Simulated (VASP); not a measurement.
# Ba7TlO8 (a cell with a defect) in VASP: single point with PBE

Aim: the single point of Ba7TlO8 (a cell with a defect) with PBE.

Program: VASP 6.6.1. These are calculated values, not measurements. Logs are shortened: lines on timing, memory, paths and dates and some standing lists are left out, and cuts for length are marked.

**1. The cell of the first run**

The cell holds a defect, 16 atoms: a = 7.778 Å, b = 7.778 Å, c = 7.778 Å, α = 60.00°, β = 60.00°, γ = 60.00°.

**2. Single point, PBE, collinear spin**

INCAR reads:

```
PREC     = Accurate       # precision mode
ENCUT    = 520            # plane-wave cutoff, eV
EDIFF    = 1E-6           # SCF threshold, eV
ISMEAR   = -1             # smearing method
SIGMA    = 0.01           # smearing width, eV
LREAL    = Auto         
LASPH    = True           # aspherical terms in the spheres
NELM     = 150            # most SCF steps
ALGO     = Normal         # electronic algorithm
ISIF     = 2              # what is computed and relaxed
LWAVE    = False          # write WAVECAR
LCHARG   = False          # write CHGCAR
ISPIN    = 2              # spin polarisation
MAGMOM   = 0 0 0 0 0 0 0 1 0 0 0 0 0 0 0 0 # initial moments
LORBIT   = 11             # projections on sites
NUPDOWN  = 1.0            # fixed moment
GGA      = PE             # functional
NBANDS   = 84             # bands
```

KPOINTS reads:

```
regular mesh
0
Gamma
  2 2 2
```

POSCAR reads:

```
Ba7TlO8
1.0
    5.5000000000      5.5000000000      0.0000000000
    0.0000000000      5.5000000000      5.5000000000
    5.5000000000      0.0000000000      5.5000000000
Ba Tl O
7 1 8
Direct
    0.0000000000      0.0000000000      0.0000000000
    0.5000000000      0.0000000000      0.0000000000
    0.0000000000      0.0000000000      0.5000000000
    0.5000000000      0.0000000000      0.5000000000
    0.0000000000      0.5000000000      0.0000000000
    0.0000000000      0.5000000000      0.5000000000
    0.5000000000      0.5000000000      0.5000000000
    0.5000000000      0.5000000000      0.0000000000
    0.2448702689      0.2448702689      0.2551297311
    0.7551297311      0.2448702689      0.2551297311
    0.2500000000      0.2500000000      0.7500000000
    0.7551297311      0.2448702689      0.7448702689
    0.2448702689      0.7551297311      0.2551297311
    0.7500000000      0.7500000000      0.2500000000
    0.2448702689      0.7551297311      0.7448702689
    0.7551297311      0.7551297311      0.7448702689
```

Potentials or basis: VASP PAW PBE potentials, release 64 (Ba_sv, Tl_d, O).

Command:

```bash
$ cat potpaw_PBE.64/Ba_sv/POTCAR potpaw_PBE.64/Tl_d/POTCAR potpaw_PBE.64/O/POTCAR > POTCAR
$ mpirun -np 1 vasp_std > vasp.out
```

OUTCAR:

```text
PREC = Accurate
   ENCUT = 520
   EDIFF = 1E-6
   ISMEAR = -1
   LREAL = Auto
   LASPH = True
   NELM = 150
   ISIF = 2
   ISPIN = 2
   LORBIT = 11
   NUPDOWN = 1.0
   GGA = PE

 ion  position               nearest neighbor table
   1  0.000  0.000  0.000-  11 2.75  14 2.75  12 2.75  13 2.75  10 2.75  15 2.75   2 3.89   3 3.89
                             5 3.89   3 3.89   4 3.89   6 3.89   5 3.89   6 3.89   8 3.89   2 3.89
   2  0.500  0.000  0.000-  11 2.75  14 2.75  12 2.75  13 2.75   9 2.75  16 2.75   1 3.89   4 3.89
                             8 3.89   3 3.89   4 3.89   7 3.89   5 3.89   7 3.89   8 3.89   1 3.89
   3  0.000  0.000  0.500-   9 2.69  10 2.69  12 2.69  13 2.69  15 2.69  16 2.69   1 3.89   4 3.89
                             6 3.89   1 3.89   2 3.89   5 3.89   5 3.89   6 3.89   7 3.89   2 3.89
   4  0.500  0.000  0.500-  11 2.75  14 2.75   9 2.75  10 2.75  15 2.75  16 2.75   2 3.89   3 3.89
                             7 3.89   1 3.89   2 3.89   8 3.89   6 3.89   7 3.89   8 3.89   1 3.89
   5  0.000  0.500  0.000-  11 2.75  14 2.75   9 2.75  10 2.75  15 2.75  16 2.75   1 3.89   6 3.89
                             8 3.89   3 3.89   6 3.89   7 3.89   1 3.89   2 3.89   3 3.89   2 3.89
   6  0.000  0.500  0.500-  11 2.75  14 2.75  12 2.75  13 2.75   9 2.75  16 2.75   3 3.89   5 3.89
                             7 3.89   1 3.89   5 3.89   8 3.89   1 3.89   3 3.89   4 3.89   4 3.89
   7  0.500  0.500  0.500-  11 2.75  14 2.75  12 2.75  13 2.75  10 2.75  15 2.75   4 3.89   6 3.89
                             8 3.89   2 3.89   5 3.89   8 3.89   2 3.89   3 3.89   4 3.89   3 3.89
   8  0.500  0.500  0.000-   9 2.81  10 2.81  12 2.81  13 2.81  15 2.81  16 2.81   2 3.89   5 3.89
                             7 3.89   4 3.89   6 3.89   7 3.89   1 3.89   2 3.89   4 3.89   1 3.89
   9  0.245  0.245  0.255-   3 2.69   2 2.75   4 2.75   5 2.75   6 2.75   8 2.81
  10  0.755  0.245  0.255-   3 2.69   1 2.75   4 2.75   5 2.75   7 2.75   8 2.81
  11  0.250  0.250  0.750-   1 2.75   2 2.75   4 2.75   5 2.75   6 2.75   7 2.75
  12  0.755  0.245  0.745-   3 2.69   2 2.75   1 2.75   6 2.75   7 2.75   8 2.81
  13  0.245  0.755  0.255-   3 2.69   2 2.75   1 2.75   6 2.75   7 2.75   8 2.81
  14  0.750  0.750  0.250-   1 2.75   2 2.75   4 2.75   5 2.75   6 2.75   7 2.75
  15  0.245  0.755  0.745-   3 2.69   1 2.75   4 2.75   5 2.75   7 2.75   8 2.81
  16  0.755  0.755  0.745-   3 2.69   2 2.75   4 2.75   5 2.75   6 2.75   8 2.81

  LATTYP: Found a face centered cubic cell.
 ALAT       =    11.0000000000

  Lattice vectors:

 A1 = (   5.5000000000,   5.5000000000,   0.0000000000)
 A2 = (   0.0000000000,   5.5000000000,   5.5000000000)
 A3 = (   5.5000000000,   0.0000000000,   5.5000000000)

Analysis of symmetry for initial positions (statically):
=====================================================================
 Subroutine PRICEL returns:
 Original cell was already a primitive cell.

 Routine SETGRP: Setting up the symmetry group for a
 face centered cubic supercell.

 Subroutine GETGRP returns: Found 48 space group operations
 (whereof  8 operations were pure point group operations)
 out of a pool of 48 trial point group operations.

The static configuration has the point symmetry D_2h.
 The point group associated with its full space group is O_h .

Analysis of symmetry for dynamics (positions and initial velocities):
[... 196 lines left out ...]
      5     -23.4083      1.00000
      6     -23.3927      1.00000
[... 229 lines left out ...]
     76       7.4212      0.00000
     77       7.4212      0.00000
 Fermi energy:         2.0567696493

 spin component 2

 k-point     1 :       0.0000    0.0000    0.0000
  band No.  band energies     occupation
      1     -23.7084      1.00000
      2     -23.4671      1.00000
      3     -23.4671      1.00000
      4     -23.4671      1.00000
      5     -23.3935      1.00000
      6     -23.3935      1.00000
[... 229 lines left out ...]
     76       7.4457      0.00000
     77       7.4457      0.00000
 [bands above 77 left out]

------------------------ aborting loop because EDIFF is reached ----------------------------------------

  FORCE on cell =-STRESS in cart. coord.  units (eV):
  Direction    XX          YY          ZZ          XY          YZ          ZX
  --------------------------------------------------------------------------------------
  -------------------------------------------------------------------------------------
  Total        6.9244139      6.9244139      6.9244139      0.0000000     -0.0000000     -0.0000000
  in kB       33.3407632     33.3407632     33.3407632      0.0000000     -0.0000000     -0.0000000
  external PRESSURE =      33.3407632 kB  Pullay stress =       0.0000000 kB

 VOLUME and BASIS-vectors are now :
 -----------------------------------------------------------------------------
  energy-cutoff  :      520.00
  volume of cell :      332.75
      direct lattice vectors                 reciprocal lattice vectors
     5.500000000  5.500000000  0.000000000     0.090909091  0.090909091 -0.090909091
     0.000000000  5.500000000  5.500000000    -0.090909091  0.090909091  0.090909091
     5.500000000  0.000000000  5.500000000     0.090909091 -0.090909091  0.090909091

 POSITION                                       TOTAL-FORCE (eV/Angst)
 -----------------------------------------------------------------------------------
      0.00000      0.00000      0.00000         0.000000     -0.000000     -0.000000
      2.75000      2.75000      0.00000         0.000000     -0.000000     -0.000000
      2.75000      0.00000      2.75000         0.000000     -0.000000     -0.000000
      5.50000      2.75000      2.75000         0.000000     -0.000000     -0.000000
      0.00000      2.75000      2.75000         0.000000     -0.000000     -0.000000
      2.75000      2.75000      5.50000         0.000000     -0.000000     -0.000000
[... 8 lines left out ...]
      5.44357      5.50000      8.25000         0.055050     -0.000000     -0.000000
      8.25000      8.30643      8.25000         0.000000     -0.055050     -0.000000
 -----------------------------------------------------------------------------------
    total drift:                               -0.000000      0.000000     -0.000000

  FREE ENERGIE OF THE ION-ELECTRON SYSTEM (eV)
  ---------------------------------------------------
  free  energy   TOTEN  =       -90.4954344505 eV

  energy  without entropy=      -90.4927400074  energy(sigma->0) =      -90.49408723

 total charge

# of ion       s       p       d       tot
------------------------------------------
    1        2.017   5.629   0.337   7.983
    2        2.017   5.629   0.337   7.983
    3        2.022   5.622   0.374   8.018
    4        2.017   5.629   0.337   7.983
    5        2.017   5.629   0.337   7.983
    6        2.017   5.629   0.337   7.983
[... 8 lines left out ...]
   15        1.566   3.354   0.000   4.920
   16        1.566   3.354   0.000   4.920
--------------------------------------------------
tot         27.804  66.546  12.078 106.428

 magnetization (x)

# of ion       s       p       d       tot
------------------------------------------
    1       -0.000   0.001  -0.003  -0.002
    2       -0.000   0.001  -0.003  -0.002
    3        0.000   0.015   0.018   0.034
    4       -0.000   0.001  -0.003  -0.002
    5       -0.000   0.001  -0.003  -0.002
    6       -0.000   0.001  -0.003  -0.002
[... 8 lines left out ...]
   15        0.003   0.102   0.000   0.105
   16        0.003   0.102   0.000   0.105
--------------------------------------------------
tot          0.183   0.685   0.001   0.869
```

stdout:

```text
POSCAR found type information on POSCAR BaTlO
 POSCAR found :  3 types and      16 ions
 scaLAPACK will be used
 LDA part: xc-table for (Slater+PW92), standard interpolation
 POSCAR, INCAR and KPOINTS ok, starting setup
 FFT: planning ... GRIDC
 FFT: planning ... GRID_SOFT
 FFT: planning ... GRID
 WAVECAR not read
 entering main loop
```

Run time: 4.4 min. Hardware: 1 thread of Intel Xeon 6975P-C (Granite Rapids), shared host; peak memory 0.7 GiB.

What came out:

| Quantity | Value |
| --- | --- |
| Free energy | -90.4954 eV |
| Pressure | 3.3 GPa |
| Largest force | 0.055 eV/Å |
| Net moment | 1.00 μB per cell |
| Site moments | Ba -0.00, +0.03 (each value once); Tl +0.16; O +0.10, +0.03 (each value once) μB |
| Valence electrons inside the program's atomic spheres | Ba 7.98, 8.02 (each value once); Tl 11.10; O 4.92, 4.95 (each value once) |

Forces on the atoms (eV/Å):
```
Ba   0.000  0.000  0.000
Ba   0.000  0.000  0.000
Ba   0.000  0.000  0.000
Ba   0.000  0.000  0.000
Ba   0.000  0.000  0.000
Ba   0.000  0.000  0.000
Ba   0.000  0.000  0.000
Tl   0.000  0.000  0.000
O    0.000  0.055  0.000
O   -0.055  0.000  0.000
O    0.000  0.000  0.000
O    0.000  0.000  0.055
O    0.000  0.000 -0.055
O    0.000  0.000  0.000
O    0.055  0.000  0.000
O    0.000 -0.055  0.000
```

Caveat: the k points lie up to 0.49 Å⁻¹ apart; the total moment is fixed, so each spin has its own Fermi level and the state may be an excited one.
